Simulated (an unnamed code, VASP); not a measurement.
# Ga27P26 (V_P): VASP beside the unnamed code, part 2 of 2

Aim: how closely do two programs agree when they are given the same cell, functional and k mesh? Of the first pair: The structure shown is the start of the unnamed-code relaxation below; VASP solves that cell, so the two are compared at the walk's first step.

VASP 6.6.1 and the unnamed code.

So far. Step 3 (VASP: single point, r2SCAN, start cell, pair 1): The run ends at a pressure of -1.89 GPa, with forces up to 1.5 eV/Å.

### 5. The unnamed code: relaxation, r2SCAN

This run makes the geometry at which the two programs are then compared.

The structure compared here is the end of the unnamed-code relaxation.

This is the run of step 2 again, met here at its other cell.

### 6. VASP: single point, r2SCAN, relaxed atoms in a fixed cell, pair 2

The same cell, functional and mesh now go to VASP, with its own data sets.

Input file INCAR:

```
SYSTEM = Ga27P26
PREC = Accurate
ENCUT = 440
EDIFF = 1E-06
NELM = 120
ISMEAR = 0
SIGMA = 0.01
LREAL = Auto
ALGO = Normal
METAGGA = R2SCAN
LASPH = .TRUE.
NELECT = 480
NBANDS = 278
LORBIT = 11
LWAVE = .FALSE.
LCHARG = .FALSE.
ISIF = 2
ISYM = 0
GGA_COMPAT = .FALSE.
EFERMI = MIDGAP
LMIXTAU = .TRUE.
```

Input file POSCAR:

```
Ga27P26
1.0
    0.0000000000      8.1774375000      8.1774375000
    8.1774375000      0.0000000000      8.1774375000
    8.1774375000      8.1774375000      0.0000000000
Ga P
27 26
Direct
    0.0001200000      0.9998200000      0.9996000000
    0.9989700000      0.9987100000      0.3343400000
    0.0004000000      0.0001000000      0.6670600000
    0.0008400000      0.3321100000      0.9992400000
    0.0009600000      0.3337800000      0.3341700000
    0.0000700000      0.3326500000      0.6668000000
    0.0009500000      0.6672100000      0.0007300000
    0.9975400000      0.6670100000      0.3339700000
    0.9989700000      0.6674100000      0.6656400000
    0.3324900000      0.0006200000      0.9991100000
    0.3341800000      0.0006100000      0.3341400000
    0.3329500000      0.9998400000      0.6668000000
    0.3337800000      0.3334200000      0.0004400000
    0.3328400000      0.3324800000      0.3349400000
    0.3325300000      0.3321100000      0.6675300000
    0.3328200000      0.6680100000      0.9993700000
    0.3227800000      0.6708400000      0.3379000000
    0.3341000000      0.6672300000      0.6675700000
    0.6675100000      0.0006000000      0.0007700000
    0.6673400000      0.9972800000      0.3340100000
    0.6676500000      0.9987800000      0.6656000000
    0.6682700000      0.3324900000      0.9995000000
    0.6708800000      0.3235800000      0.3374300000
    0.6674700000      0.3337700000      0.6676300000
    0.6712400000      0.6707600000      0.9895700000
    0.6607400000      0.6603000000      0.3272700000
    0.6673100000      0.6670200000      0.6641800000
    0.2505400000      0.2501900000      0.2500600000
    0.2497200000      0.2494800000      0.5840200000
    0.2504000000      0.2501800000      0.9170800000
    0.2519300000      0.5823900000      0.2492700000
    0.2515600000      0.5820500000      0.5851000000
    0.2505200000      0.5830500000      0.9171500000
    0.2516100000      0.9180800000      0.2490400000
    0.2499800000      0.9166100000      0.5835200000
    0.2497700000      0.9170700000      0.9164400000
    0.5827000000      0.2516600000      0.2493800000
    0.5824500000      0.2514100000      0.5848400000
    0.5834000000      0.2501900000      0.9172100000
    0.5833600000      0.5830400000      0.5795600000
    0.5826900000      0.5823700000      0.9185500000
    0.5834400000      0.9126300000      0.2500100000
    0.5829200000      0.9164300000      0.5834300000
    0.5824100000      0.9180300000      0.9182500000
    0.9183000000      0.2513100000      0.2491400000
    0.9168600000      0.2496600000      0.5835500000
    0.9173600000      0.2494600000      0.9164300000
    0.9129900000      0.5830400000      0.2499800000
    0.9167300000      0.5826300000      0.5833900000
    0.9184700000      0.5820100000      0.9182100000
    0.9167700000      0.9164300000      0.2495600000
    0.9169500000      0.9167100000      0.5836200000
    0.9168800000      0.9165700000      0.9166300000
```

Input file KPOINTS:

```
Points of the shifted mesh
8
Reciprocal
 0.2500000000  0.2500000000  0.2500000000 1
 0.2500000000  0.2500000000  0.7500000000 1
 0.2500000000  0.7500000000  0.2500000000 1
 0.2500000000  0.7500000000  0.7500000000 1
 0.7500000000  0.2500000000  0.2500000000 1
 0.7500000000  0.2500000000  0.7500000000 1
 0.7500000000  0.7500000000  0.2500000000 1
 0.7500000000  0.7500000000  0.7500000000 1
```

Potentials, in the order of the species: Ga_d and P (PBE family, release 64).

Started as:

```sh
export OMP_NUM_THREADS=3
mpirun -np 1 vasp_std
```

What it wrote:

```text
[banner, memory and clock lines left out]
running    1 mpi-ranks, on    1 nodes
[...]
Offloading initialized ...    1 GPUs detected
[...]
[... a notice as in an earlier step ...]

 LDA part: xc-table for (None), standard interpolation
 POSCAR, INCAR and KPOINTS ok, starting setup
[...]
entering main loop
       N       E                     dE             d eps       ncg     rms          rms(c)
DAV:   1     0.590622087709E+04    0.59062E+04   -0.17648E+05  4512   0.240E+03
DAV:   2     0.893903207561E+03   -0.50123E+04   -0.48781E+04  4520   0.697E+02
DAV:   3    -0.462730389396E+03   -0.13566E+04   -0.12679E+04  5384   0.237E+02
DAV:   4    -0.622423253896E+03   -0.15969E+03   -0.15682E+03  5440   0.774E+01
DAV:   5    -0.631958080573E+03   -0.95348E+01   -0.94775E+01  6504   0.205E+01BRMIX: very serious problems
 the old and the new charge density differ
 old charge density:   481.00000 new  480.00000
    0.255E+01
DAV:   6    -0.571718553071E+03    0.60240E+02   -0.20149E+01  5816   0.234E+01    0.158E+01
DAV:   7    -0.571882265329E+03   -0.16371E+00   -0.14427E+01  5032   0.763E+00    0.600E+00
DAV:   8    -0.571943175876E+03   -0.60911E-01   -0.10964E+00  5504   0.412E+00    0.338E+00
DAV:   9    -0.571876880275E+03    0.66296E-01   -0.43501E-01  5072   0.439E+00    0.110E+00
[...]
DAV:  16    -0.571879995055E+03   -0.20717E-04   -0.12240E-04  5424   0.663E-02    0.150E-02
DAV:  17    -0.571880003097E+03   -0.80423E-05   -0.27964E-05  5544   0.255E-02    0.149E-02
DAV:  18    -0.571880003541E+03   -0.44381E-06   -0.54342E-06  3704   0.145E-02
   1 F= -.57188000E+03 E0= -.57188000E+03  d E =0.000000E+00
```

OUTCAR, selected parts (step 6):

```text
  Total      -12.9794347    -12.9665764    -13.0019697     -1.3380877     -1.3561676     -1.4341131
  in kB      -19.0144893    -18.9956522    -19.0475023     -1.9602591     -1.9867455     -2.1009334
  external PRESSURE =     -19.0192146 kB  Pullay stress =       0.0000000 kB

 POSITION                                       TOTAL-FORCE (eV/Angst)
 -----------------------------------------------------------------------------------
     16.35013      8.17515      8.17695         0.005183      0.002962      0.001028
     10.90093     10.90306     16.33590        -0.004506     -0.007551      0.005997
      5.45566      5.45811      0.00409         0.005792      0.005432     -0.000306
     10.88703      8.17809      2.72268        -0.003373      0.000364     -0.008351
      5.46212      2.74050      2.73732         0.007464      0.002869     -0.003254
      8.17294      5.45329      2.72080         0.001824      0.007424     -0.003215
      5.46204      0.01374      5.46384         0.002775     -0.008683     -0.000125
      8.18545     10.88834     13.61175         0.003225      0.005041      0.007881
     10.90093     13.61224     13.62672        -0.008613     -0.009069      0.005826
      8.17523     10.88908      2.72399        -0.000485     -0.002144     -0.011097
      2.73740      5.46515      2.73772         0.000797      0.006642     -0.002904
     13.62884      8.17539     10.89881         0.005819     -0.000518     -0.005190
      2.73012      2.73306      5.45599        -0.001872      0.001777      0.011934
      5.45779      5.46073      5.44061         0.005947      0.004497     -0.007202
[...]
-----------------------------------------------------------------------------------
    total drift:                                0.009888     -0.004493      0.009318

  FREE ENERGIE OF THE ION-ELECTRON SYSTEM (eV)
  ---------------------------------------------------
  free  energy   TOTEN  =      -571.8800035412 eV

  energy  without entropy=     -571.8800035412  energy(sigma->0) =     -571.88000354

[... 2 parts as in an earlier step ...]
```

The run ends at a pressure of -1.90 GPa, with forces up to 0.022 eV/Å.

### 7. Differences

Compared:

```
              quantity  unnamed  VASP  difference
gap on the k mesh (eV)   1.262  1.259      +0.004
```

A gap on the mesh is an upper bound, since the band edges may lie between its points. The cell carries a charge of +1 e against a uniform background, so its pressure also hangs on how the neutralising background is counted, and in a defect's cell a gap may be the spacing between its levels.

### 8. Outcome

```
r.m.s. force difference (single point, r2SCAN, start cell, pair 1)                            : 1.3 % of the r.m.s. force
difference in gap on the k mesh (single point, r2SCAN, relaxed atoms in a fixed cell, pair 2) : 0.0035 eV
```

The r.m.s. force difference is 1.3 % of the r.m.s. force (single point, r2SCAN, start cell, pair 1), within the 3 % picked in this series as the mark of a large difference. How closely two codes agree says nothing of how well the functional describes the real material.

[Lines on the potential files, build, host, timing and source positions are cut from VASP's logs without a mark.]

[Logs are printed without paths, hosts, clocks, repeated set-up lines and the standing remarks that a program may print on its own settings, such as how far it seeks lower states.]

[Hosts, paths, dates, database ids (printed as entryN), source tags and the programs' standing remarks are cut or masked in the printed files.]

[VASP runs that did not converge can be left out without a line of their own.]
